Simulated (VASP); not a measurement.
# Core-hole spectrum of MoS2, part 4 of 4

What does the core hole do to the absorption edge in MoS2? The cell has space group P6_3/mmc. The start is a cell from a database of measured crystal structures.

VASP 6.6.1, plane waves and PAW; the level of theory is named at each step.

Still holding for the runs below: This run has no spin polarisation, although Mo can carry a moment.

So far. Step 3 (L2,3 edge, Wyckoff site Mo c, full hole): The smoothed xx curve reaches a tenth of its top at about 2509 eV.

The database entry behind the starting cell differs from later determinations by our own check (about 0.3 % long), so it need not match the best structure at ambient conditions.

### 4. L2,3 edge, Wyckoff site Mo c, no hole

This step: supercell core-hole method, PBE, no hole, no spin polarisation; plane waves and PAW (Mo_sv, Mo_sv, S) (VASP 6.6.1).

With CLZ = 0 the final states feel no hole, which shows what the hole does. NBANDS covers the range above the edge.

File INCAR:

```
SYSTEM = MoS2
PREC = Accurate
ENCUT = 400
EDIFF = 1E-06
NELM = 100
ISMEAR = 0
SIGMA = 0.05
LREAL = Auto
ALGO = Normal
GGA = PE
NBANDS = 784
LASPH = .TRUE.
LWAVE = .FALSE.
LCHARG = .FALSE.
ICORELEVEL = 2
CLNT = 1
CLN = 2
CLL = 1
CLZ = 0
CH_LSPEC = .TRUE.
CH_NEDOS = 1500
CH_SIGMA = 0.5
```

File POSCAR:

```
MoS2
1.0
    9.5070000000      0.0000000000      0.0000000000
   -4.7535000000      8.2333035138      0.0000000000
    0.0000000000      0.0000000000     12.3240000000
Mo Mo S
1 17 36
Direct
    0.1111111111      0.2222222222      0.2500000000
    0.1111111111      0.5555555556      0.2500000000
    0.1111111111      0.8888888889      0.2500000000
    0.4444444444      0.2222222222      0.2500000000
    0.4444444444      0.5555555556      0.2500000000
    0.4444444444      0.8888888889      0.2500000000
    0.7777777778      0.2222222222      0.2500000000
    0.7777777778      0.5555555556      0.2500000000
    0.7777777778      0.8888888889      0.2500000000
    0.2222222222      0.1111111111      0.7500000000
    0.2222222222      0.4444444444      0.7500000000
    0.2222222222      0.7777777778      0.7500000000
    0.5555555556      0.1111111111      0.7500000000
    0.5555555556      0.4444444444      0.7500000000
    0.5555555556      0.7777777778      0.7500000000
    0.8888888889      0.1111111111      0.7500000000
    0.8888888889      0.4444444444      0.7500000000
    0.8888888889      0.7777777778      0.7500000000
    0.1111111111      0.2222222222      0.6230000000
    0.1111111111      0.5555555556      0.6230000000
    0.1111111111      0.8888888889      0.6230000000
    0.4444444444      0.2222222222      0.6230000000
    0.4444444444      0.5555555556      0.6230000000
    0.4444444444      0.8888888889      0.6230000000
    0.7777777778      0.2222222222      0.6230000000
    0.7777777778      0.5555555556      0.6230000000
    0.7777777778      0.8888888889      0.6230000000
    0.2222222222      0.1111111111      0.1230000000
    0.2222222222      0.4444444444      0.1230000000
    0.2222222222      0.7777777778      0.1230000000
    0.5555555556      0.1111111111      0.1230000000
    0.5555555556      0.4444444444      0.1230000000
    0.5555555556      0.7777777778      0.1230000000
    0.8888888889      0.1111111111      0.1230000000
    0.8888888889      0.4444444444      0.1230000000
    0.8888888889      0.7777777778      0.1230000000
    0.1111111111      0.2222222222      0.8770000000
    0.1111111111      0.5555555556      0.8770000000
    0.1111111111      0.8888888889      0.8770000000
    0.4444444444      0.2222222222      0.8770000000
    0.4444444444      0.5555555556      0.8770000000
    0.4444444444      0.8888888889      0.8770000000
    0.7777777778      0.2222222222      0.8770000000
    0.7777777778      0.5555555556      0.8770000000
    0.7777777778      0.8888888889      0.8770000000
    0.2222222222      0.1111111111      0.3770000000
    0.2222222222      0.4444444444      0.3770000000
    0.2222222222      0.7777777778      0.3770000000
    0.5555555556      0.1111111111      0.3770000000
    0.5555555556      0.4444444444      0.3770000000
    0.5555555556      0.7777777778      0.3770000000
    0.8888888889      0.1111111111      0.3770000000
    0.8888888889      0.4444444444      0.3770000000
    0.8888888889      0.7777777778      0.3770000000
```

File KPOINTS:

```
Automatic mesh
0
Gamma
2 2 2
0 0 0
```

Potentials, in the order of the species: Mo_sv, Mo_sv and S (PBE family, release 64).

Run with:

```
mpirun -np 8 vasp_std
```

Output:

```text
[... set-up lines as in an earlier step ...]
 entering main loop
       N       E                     dE             d eps       ncg     rms          rms(c)
DAV:   1     0.428964225535E+04    0.42896E+04   -0.17731E+05  6384   0.464E+02
DAV:   2    -0.220141562443E+03   -0.45098E+04   -0.42719E+04  7248   0.188E+02
DAV:   3    -0.417455833797E+03   -0.19731E+03   -0.19379E+03  7368   0.407E+01
DAV:   4    -0.419050175091E+03   -0.15943E+01   -0.15935E+01  7216   0.361E+00
DAV:   5    -0.419065316650E+03   -0.15142E-01   -0.15141E-01  7320   0.341E-01    0.101E+02
DAV:   6    -0.399911976486E+03    0.19153E+02   -0.14105E+01  7096   0.905E+00    0.386E+01
DAV:   7    -0.396413843641E+03    0.34981E+01   -0.33521E+00  6600   0.574E+00    0.272E+01
DAV:   8    -0.392629614258E+03    0.37842E+01   -0.12772E+00  6672   0.297E+00    0.603E+00
DAV:   9    -0.392485493537E+03    0.14412E+00   -0.38738E-01  7024   0.734E-01    0.177E+00
DAV:  10    -0.392487174491E+03   -0.16810E-02   -0.10042E-02  7056   0.102E-01    0.951E-01
DAV:  11    -0.392488753943E+03   -0.15795E-02   -0.24467E-03  7160   0.503E-02    0.200E-01
DAV:  12    -0.392488871456E+03   -0.11751E-03   -0.32914E-04  7104   0.257E-02    0.122E-01
DAV:  13    -0.392488918195E+03   -0.46739E-04   -0.10312E-04  7096   0.178E-02    0.976E-02
DAV:  14    -0.392488954482E+03   -0.36288E-04   -0.51465E-05  6816   0.115E-02    0.335E-02
DAV:  15    -0.392488960956E+03   -0.64735E-05   -0.81952E-06  7328   0.352E-03    0.121E-02
DAV:  16    -0.392488961024E+03   -0.68299E-07   -0.80174E-07  6304   0.165E-03
   1 F= -.39248896E+03 E0= -.39248896E+03  d E =-.142801E-24
 Starting Core_Hole_Spec
 Ending Core_Hole_Spec
```

Wall time 7.1 min (8 MPI ranks of Intel Xeon 6975P-C (Granite Rapids), shared host); peak memory 3 GiB; 57 min of CPU time.

OUTCAR, selected parts (step 4):

```text
 Found      4 irreducible k-points:

   NELECT =     468.0000    total number of electrons

 the core state eigenenergies are
   1-  1s -19809.0332  2s  -2789.2199  2p  -2492.2205  3s   -466.4103  3p   -369.1172
       3d   -210.9415
   2-  1s -19809.0332  2s  -2789.2199  2p  -2492.2205  3s   -466.4103  3p   -369.1172
       3d   -210.9415
   3-  1s -19809.0332  2s  -2789.2199  2p  -2492.2205  3s   -466.4103  3p   -369.1172
       3d   -210.9415
   4-  1s -19809.0332  2s  -2789.2199  2p  -2492.2205  3s   -466.4103  3p   -369.1172
       3d   -210.9415
   5-  1s -19809.0332  2s  -2789.2199  2p  -2492.2205  3s   -466.4103  3p   -369.1172
       3d   -210.9415
   6-  1s -19809.0326  2s  -2789.2194  2p  -2492.2199  3s   -466.4098  3p   -369.1167
       3d   -210.9411
   7-  1s -19809.0332  2s  -2789.2199  2p  -2492.2205  3s   -466.4103  3p   -369.1172
       3d   -210.9415
   8-  1s -19809.0332  2s  -2789.2200  2p  -2492.2205  3s   -466.4103  3p   -369.1172
       3d   -210.9416
   9-  1s -19809.0332  2s  -2789.2199  2p  -2492.2205  3s   -466.4103  3p   -369.1172
       3d   -210.9415
  10-  1s -19809.0331  2s  -2789.2199  2p  -2492.2204  3s   -466.4102  3p   -369.1171
       3d   -210.9415
  11-  1s -19809.0331  2s  -2789.2199  2p  -2492.2204  3s   -466.4102  3p   -369.1171
       3d   -210.9415
  12-  1s -19809.0331  2s  -2789.2199  2p  -2492.2204  3s   -466.4102  3p   -369.1172
       3d   -210.9415
  13-  1s -19809.0331  2s  -2789.2199  2p  -2492.2204  3s   -466.4102  3p   -369.1172
       3d   -210.9415
  14-  1s -19809.0331  2s  -2789.2199  2p  -2492.2204  3s   -466.4102  3p   -369.1171
       3d   -210.9415
  15-  1s -19809.0331  2s  -2789.2199  2p  -2492.2204  3s   -466.4102  3p   -369.1172
       3d   -210.9415
  16-  1s -19809.0331  2s  -2789.2199  2p  -2492.2204  3s   -466.4102  3p   -369.1171
       3d   -210.9415
  17-  1s -19809.0331  2s  -2789.2199  2p  -2492.2204  3s   -466.4102  3p   -369.1171
       3d   -210.9415
  18-  1s -19809.0331  2s  -2789.2199  2p  -2492.2204  3s   -466.4102  3p   -369.1171
       3d   -210.9415
  19-  1s  -2392.4377  2s   -198.4863  2p   -143.2617
  20-  1s  -2392.4377  2s   -198.4863  2p   -143.2617
  21-  1s  -2392.4377  2s   -198.4863  2p   -143.2617
[...]
53-  1s  -2392.4377  2s   -198.4863  2p   -143.2616
  54-  1s  -2392.4376  2s   -198.4863  2p   -143.2616

 E-fermi :   7.8438

 k-point     1 :       0.0000    0.0000    0.0000
  band No.  band energies     occupation
    ...
    230       6.7318      2.00000
    231       6.7318      2.00000
    232       6.8941      2.00000
    233       6.8941      2.00000
    234       7.4848      2.00000
    235       8.5504      0.00000
    236       8.5504      0.00000
    237       8.5504      0.00000
    238       8.5504      0.00000
    239       8.8906      0.00000
    ...

 k-point     2 :       0.5000    0.0000    0.0000
  band No.  band energies     occupation
    ...
    230       6.3932      2.00000
    231       6.3932      2.00000
    232       6.3932      2.00000
    233       6.7161      2.00000
    234       6.7161      2.00000
    235       8.3846      0.00000
    236       8.3846      0.00000
    237       8.8434      0.00000
    238       8.8434      0.00000
    239       8.8434      0.00000
    ...

  Total        8.7156252      8.7156252     11.0658200      0.0000000     -0.0000000      0.0000000
  in kB       14.4757081     14.4757081     18.3791269      0.0000000     -0.0000000      0.0000000
  external PRESSURE =      15.7768477 kB  Pullay stress =       0.0000000 kB

 POSITION                                       TOTAL-FORCE (eV/Angst)
 -----------------------------------------------------------------------------------
      0.00000      1.82962      3.08100         0.000000     -0.000000     -0.000000
     -1.58450      4.57406      3.08100         0.000214      0.000073     -0.000000
     -3.16900      7.31849      3.08100         0.000170      0.000149     -0.000000
      3.16900      1.82962      3.08100        -0.000044     -0.000222     -0.000000
      1.58450      4.57406      3.08100        -0.000214      0.000073     -0.000000
     -0.00000      7.31849      3.08100         0.000000     -0.000000     -0.000000
      6.33800      1.82962      3.08100         0.000044     -0.000222     -0.000000
      4.75350      4.57406      3.08100         0.000000     -0.000000     -0.000000
      3.16900      7.31849      3.08100        -0.000170      0.000149     -0.000000
      1.58450      0.91481      9.24300        -0.000032      0.000019     -0.000000
      0.00000      3.65925      9.24300         0.000000     -0.000037     -0.000000
     -1.58450      6.40368      9.24300        -0.000214     -0.000124     -0.000000
      4.75350      0.91481      9.24300         0.000000      0.000248     -0.000000
      3.16900      3.65925      9.24300         0.000180      0.000104     -0.000000
      1.58450      6.40368      9.24300         0.000214     -0.000124     -0.000000
      7.92250      0.91481      9.24300         0.000032      0.000019     -0.000000
      6.33800      3.65925      9.24300        -0.000180      0.000104     -0.000000
      4.75350      6.40368      9.24300         0.000000     -0.000208     -0.000000
      0.00000      1.82962      7.67785         0.000000     -0.000000      0.071977
     -1.58450      4.57406      7.67785         0.000201      0.000048      0.071575
     -3.16900      7.31849      7.67785         0.000142      0.000150      0.071575
      3.16900      1.82962      7.67785        -0.000059     -0.000198      0.071575
      1.58450      4.57406      7.67785        -0.000201      0.000048      0.071575
     -0.00000      7.31849      7.67785         0.000000     -0.000000      0.071500
      6.33800      1.82962      7.67785         0.000059     -0.000198      0.071575
      4.75350      4.57406      7.67785         0.000000     -0.000000      0.071249
      3.16900      7.31849      7.67785        -0.000142      0.000150      0.071575
      1.58450      0.91481      1.51585        -0.000065      0.000037      0.071771
      0.00000      3.65925      1.51585         0.000000     -0.000075      0.071771
     -1.58450      6.40368      1.51585        -0.000240     -0.000138      0.071299
      4.75350      0.91481      1.51585        -0.000000      0.000277      0.071299
      3.16900      3.65925      1.51585         0.000151      0.000087      0.071690
      1.58450      6.40368      1.51585         0.000240     -0.000138      0.071299
      7.92250      0.91481      1.51585         0.000065      0.000037      0.071771
      6.33800      3.65925      1.51585        -0.000151      0.000087      0.071690
      4.75350      6.40368      1.51585        -0.000000     -0.000174      0.071690
      0.00000      1.82962     10.80815         0.000000     -0.000000     -0.071977
     -1.58450      4.57406     10.80815         0.000201      0.000048     -0.071575
[...]
-----------------------------------------------------------------------------------
    total drift:                               -0.000000     -0.000009      0.000000

  FREE ENERGIE OF THE ION-ELECTRON SYSTEM (eV)
  ---------------------------------------------------
  free  energy   TOTEN  =      -392.4889610240 eV

  energy  without entropy=     -392.4889610240  energy(sigma->0) =     -392.48896102

[... 9 parts as in an earlier step ...]

[... 2 further parts left out ...]
```

Numbers from this step:

```yaml
free_energy_toten: -392.4890 eV
fermi_energy: 7.844 eV
pressure: 1.578 GPa
```

Smoothed further by a Gaussian, to a width of roughly 2 to 2.4 eV in all; heights scale with one over the cell volume; the energy axis is the program's own, and the fall at its high end is where NBANDS ends. Table of imaginary dielectric function times 10^5 by photon energy; read off at these points:

```csv
photon energy (eV),xx,zz
2508.0,0.00234,0.00229
2510.0,0.544,0.444
2512.0,2.22,2.17
2514.0,0.564,0.964
2516.0,0.190,0.0869
2518.0,0.345,0.267
2519.1,0.414,0.361
2520.0,0.378,0.371
2522.0,0.348,0.339
2524.0,0.255,0.262
2526.0,0.231,0.252
2528.0,0.148,0.168
2530.0,0.185,0.144
2532.0,0.236,0.227
2534.0,0.235,0.217
2536.0,0.138,0.162
2538.0,0.207,0.208
2540.0,0.136,0.141
2542.0,0.0112,0.0160
2544.0,2.8e-5,5.3e-5
```

The smoothed xx curve reaches a tenth of its top at about 2510 eV.

### 5. Summary

This step: supercell core-hole method, PBE; plane waves and PAW (VASP 6.6.1).

This step runs nothing: it gathers the runs above.

Core-hole runs:

| site | hole | cost (core minutes) |
| --- | --- | --- |
| Mo c | full hole | 73.48 |
| Mo c | no hole | 56.81 |

### 6. Outcome

| Property | Result |
| --- | --- |
| L2,3 edge of Mo c, full hole | xx reaches a tenth of its top at 2508.7 eV on the program's axis; share within the next 5 eV of the next 20 eV: 66 % |
| L2,3 edge of Mo c, no hole | xx reaches a tenth of its top at 2509.5 eV on the program's axis; share within the next 5 eV of the next 20 eV: 62 % |

**Reading.** The Mo L2,3 edge, for light polarised along x, reaches a tenth of its top at 2508.7 eV on the program's axis. That mark passes over any weaker pre-edge, and only dipole transitions enter. In the charged run (full hole) weight just under or at the onset may be a state bound to the hole or the highest filled band counted as a final state; this wasn't checked, so onset and share of that run are in doubt. Share of the first 20 eV of absorption that lies within 5 eV of the onset: 62 % with no hole and 66 % with full hole. The hole draws weight to the edge. One site of the element was run (Wyckoff letter c). With 54 atoms and a 2×2×2 mesh the peak shapes still carry the imprint of the mesh. The fall at the high end is where NBANDS ends. The method knows neither the spin-orbit splitting of the core shell nor multiplets, so the measured edge has more structure; for so heavy an atom the two spin-orbit partners are separate edges, far apart. The other core electrons stay frozen, so neither the program's energy axis nor the change of TOTEN is an excitation energy; spectra are aligned at the onset when set beside measurement. Not tabulated here, as repeats of values shown or as unfit to read for their mesh, reference level or band range: gaps (L2,3 edge, supercell without a hole); pressures of a box with vacuum or a charge (L2,3 edge); core levels (L2,3 edge).

[Lines on the potential files, build, host, timing and source positions are cut from VASP's logs without a mark.]

[Logs are printed without paths, hosts, clocks, repeated set-up lines and the standing remarks that a program may print on its own settings, such as how far it seeks lower states.]

[Hosts, paths, dates, database ids (printed as entryN), source tags and the programs' standing remarks are cut or masked in the printed files.]
